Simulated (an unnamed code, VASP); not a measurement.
# Al31Ga5N36 (Al0.87Ga0.13N, wurtzite): VASP beside the unnamed code, part 3 of 3

Aim: how closely do two programs agree when they are given the same cell, functional and k mesh? The cell is invented: As first built, before any earlier steps moved the atoms or strained the cell (in the runner's words): 3x3x2 conventional cells of the AlN type (72 atoms: 36 N, 31 Al, 5 Ga); Al/Ga share their sites, the best of 600 random draws by like-pair counts in two shells; start lattice by linear mixing of the end members' cells; atoms moved at random by 0.02 A. It may not be a known or stable phase. The structure shown is the end of the unnamed-code relaxation below.

VASP 6.6.1 and the unnamed code.

So far. Step 3 (VASP: single point, PBE): The run ends at a pressure of -0.35 GPa, with forces up to 0.022 eV/Å.

## 6. VASP: single point, PBE with D3(BJ)

Level of this step: PBE with D3(BJ); plane waves and PAW (N, Al, Ga_d); invented cell (VASP).

The same cell, functional and mesh now go to VASP, with its own data sets.

The input, INCAR:

```
SYSTEM = Al31Ga5N36
PREC = Accurate
ENCUT = 600
EDIFF = 1E-06
NELM = 120
ISMEAR = 0
SIGMA = 0.01
LREAL = Auto
ALGO = Normal
GGA = PE
IVDW = 12
NBANDS = 224
LORBIT = 11
LWAVE = .FALSE.
LCHARG = .FALSE.
ISIF = 2
LASPH = .TRUE.
GGA_COMPAT = .FALSE.
EFERMI = MIDGAP
KPAR = 8
```

The input, POSCAR:

```
Al31Ga5N36
1.0
    9.3615260000      0.0000610000      0.0003550000
   -4.6807100000      8.1070100000      0.0000200000
    0.0003770000      0.0002340000     10.0330750000
N Al Ga
36 31 5
Direct
    0.1113900000      0.2218100000      0.1912700000
    0.2252000000      0.1075500000      0.4367500000
    0.1137800000      0.2193100000      0.6918300000
    0.2221300000      0.1106500000      0.9402300000
    0.1108200000      0.5561400000      0.1896200000
    0.2248900000      0.4501900000      0.4371200000
    0.1084200000      0.5584800000      0.6872900000
    0.2221500000      0.4445200000      0.9463800000
    0.1109800000      0.8881600000      0.1884500000
    0.2226300000      0.7781900000      0.4388200000
    0.1112400000      0.8887900000      0.6891600000
    0.2223800000      0.7776100000      0.9390000000
    0.4419900000      0.2161600000      0.1878200000
    0.5553300000      0.1104800000      0.4387500000
    0.4413700000      0.2159800000      0.6885400000
    0.5559600000      0.1107800000      0.9389000000
    0.4425000000      0.5589100000      0.1889900000
    0.5558100000      0.4440200000      0.4454300000
    0.4470000000      0.5610700000      0.6866100000
    0.5557600000      0.4444000000      0.9454800000
    0.4443700000      0.8887200000      0.1888100000
    0.5555400000      0.7782700000      0.4384100000
    0.4444400000      0.8886600000      0.6891200000
    0.5558900000      0.7780300000      0.9391000000
    0.7773400000      0.2225500000      0.1898400000
    0.8827800000      0.1079300000      0.4373000000
    0.7750600000      0.2249900000      0.6875500000
    0.8885800000      0.1107700000      0.9466400000
    0.7840000000      0.5585600000      0.1881200000
    0.8889100000      0.4443100000      0.4385200000
    0.7840200000      0.5586200000      0.6881500000
    0.8891900000      0.4441100000      0.9391100000
    0.7774800000      0.8878000000      0.1898100000
    0.8894200000      0.7778700000      0.4388400000
    0.7750900000      0.8831000000      0.6873900000
    0.8890900000      0.7780200000      0.9389100000
    0.1117000000      0.2215700000      0.0016400000
    0.2217500000      0.1093200000      0.2480700000
    0.2224700000      0.1086000000      0.7506400000
    0.1105800000      0.5561800000      0.0002600000
    0.2216100000      0.4450400000      0.2479900000
    0.1108400000      0.5565600000      0.4976800000
    0.1109900000      0.8883200000      0.9988200000
    0.2224200000      0.7780400000      0.2487300000
    0.1112200000      0.8879800000      0.4988300000
    0.2224300000      0.7785200000      0.7486400000
    0.4442300000      0.2207600000      0.9991200000
    0.5554700000      0.1098600000      0.2491000000
    0.4445200000      0.2204800000      0.4992100000
    0.5550300000      0.1098900000      0.7490000000
    0.4452000000      0.5568900000      0.0005500000
    0.4450500000      0.5571900000      0.4980000000
    0.4445500000      0.8887600000      0.9987700000
    0.5557300000      0.7789800000      0.2491400000
    0.4445000000      0.8887500000      0.4985700000
    0.5558200000      0.7789500000      0.7491900000
    0.7771700000      0.2227500000      0.0003000000
    0.8880300000      0.1104800000      0.2478100000
    0.7767600000      0.2224300000      0.4977400000
    0.7794200000      0.5562500000      0.9990400000
    0.8897200000      0.4443900000      0.2491000000
    0.7794500000      0.5562000000      0.4990300000
    0.8892200000      0.4449400000      0.7491600000
    0.7772000000      0.8873600000      0.0002800000
    0.8901300000      0.7785900000      0.2490300000
    0.7767700000      0.8874100000      0.4977500000
    0.8900400000      0.7781300000      0.7489200000
    0.1113100000      0.2218200000      0.4975100000
    0.2222900000      0.4461000000      0.7512800000
    0.5559300000      0.4440800000      0.2498000000
    0.5564600000      0.4442900000      0.7496500000
    0.8868600000      0.1096400000      0.7511600000
```

The input, KPOINTS:

```
Automatic mesh
0
Gamma
2 2 2
0 0 0
```

The projector-augmented-wave data sets are N, Al and Ga_d (PBE family, release 64).

Run with:

```sh
mpirun -np 8 vasp_std
```

Numbers of over 12 decimals in the logs are rounded to 6 here.

Output:

```text
[banner, memory and clock lines left out]
running    8 mpi-ranks, on    1 nodes
[...]
[... a notice as in an earlier step ...]

 LDA part: xc-table for (Slater+PW92), standard interpolation
 POSCAR, INCAR and KPOINTS ok, starting setup
[...]
entering main loop
       N       E                     dE             d eps       ncg     rms          rms(c)
DAV:   1     0.417684670670E+04    0.41768E+04   -0.14139E+05  3584   0.187E+03
DAV:   2     0.427355681137E+03   -0.37495E+04   -0.34830E+04  3864   0.514E+02
DAV:   3    -0.512687450051E+03   -0.94004E+03   -0.88011E+03  4656   0.217E+02
DAV:   4    -0.601647811000E+03   -0.88960E+02   -0.87755E+02  4872   0.707E+01
[...]
DAV:  16    -0.522053520279E+03    0.21690E-05   -0.24373E-05  5264   0.276E-02    0.551E-03
DAV:  17    -0.522053520948E+03   -0.66897E-06   -0.10235E-05  4088   0.126E-02    0.514E-03
DAV:  18    -0.522053520864E+03    0.84121E-07   -0.12601E-06  2528   0.802E-03
   1 F= -.54123645E+03 E0= -.54123645E+03  d E =0.000000E+00
```

Parts of OUTCAR (step 6):

```text
 POSITION                                       TOTAL-FORCE (eV/Angst)
 -----------------------------------------------------------------------------------
      0.00462      1.79827      1.91907         0.000328     -0.000280      0.000340
      1.60497      0.87202      4.38203         0.017124     -0.009330     -0.005981
      0.03889      1.77812      6.94123         0.016684     -0.009326      0.011909
      1.56191      0.89727      9.43348        -0.000670     -0.000606     -0.001133
     -1.56561      4.50868      1.90252         0.000205     -0.002239      0.001326
     -0.00173      3.64981      4.38575        -0.000325      0.020709     -0.005050
     -1.59885      4.52777      6.89568        -0.017294      0.007994     -0.004235
     -0.00065      3.60396      9.49519         0.000987     -0.000604      0.021869
     -3.11821      7.20037      1.89079        -0.001154      0.000611      0.000698
     -1.55816      6.30891      4.40281         0.000760     -0.000999      0.001168
     -3.11853      7.20560      6.91445        -0.000490      0.001395      0.001513
     -1.55760      6.30433      9.42115        -0.000297      0.000342      0.001119
      3.12599      1.75248      1.88457        -0.001190     -0.020942     -0.006329
      4.68178      0.89580      4.40221         0.000165      0.001074      0.001501
[...]
-----------------------------------------------------------------------------------
    total drift:                               -0.002568      0.000215     -0.042357

  FREE ENERGIE OF THE ION-ELECTRON SYSTEM (eV)
  ---------------------------------------------------
  free  energy   TOTEN  =      -541.2364458282 eV

  energy  without entropy=     -541.2364458282  energy(sigma->0) =     -541.23644583
```

The run ends at a pressure of -0.40 GPa, with forces up to 0.024 eV/Å.

## 7. Comparison

What differs besides the data sets and the points named for the pairs above, as far as they apply: the cutoff is 420 eV in the unnamed code and 600 eV in VASP (PREC = Accurate, projectors in real space). Total energies have different zeros and are not compared.

Compared:

```tsv
quantity	unnamed code	VASP	difference
pressure (GPa)	-0.05	-0.40	+0.34
gap on the k mesh (eV)	3.811	3.820	-0.009
```

The largest component of a force difference here is 18 meV/Å. A gap on the mesh is an upper bound, since the band edges may lie between its points.

## 8. Outcome

| Quantity | Value |
| --- | --- |
| difference in gap on the k mesh (single point, PBE) | -0.0068 eV |
| difference in gap on the k mesh (single point, PBE with D3(BJ)) | -0.0092 eV |

**Reading.** The difference in gap on the k mesh is -0.0092 eV (single point, PBE with D3(BJ)), within the 0.08 eV picked in this series as the mark of a large difference. Such differences can come from data sets, numerical settings and the points named under the comparisons, not from the functional's error against experiment.

[Lines on the potential files, build, host, timing and source positions are cut from VASP's logs without a mark.]

[Logs are printed without paths, hosts, clocks, repeated set-up lines and the standing remarks that a program may print on its own settings, such as how far it seeks lower states.]

[Hosts, paths, dates, database ids (printed as entryN), source tags and the programs' standing remarks are cut or masked in the printed files.]

[VASP runs that did not converge can be left out without a line of their own.]
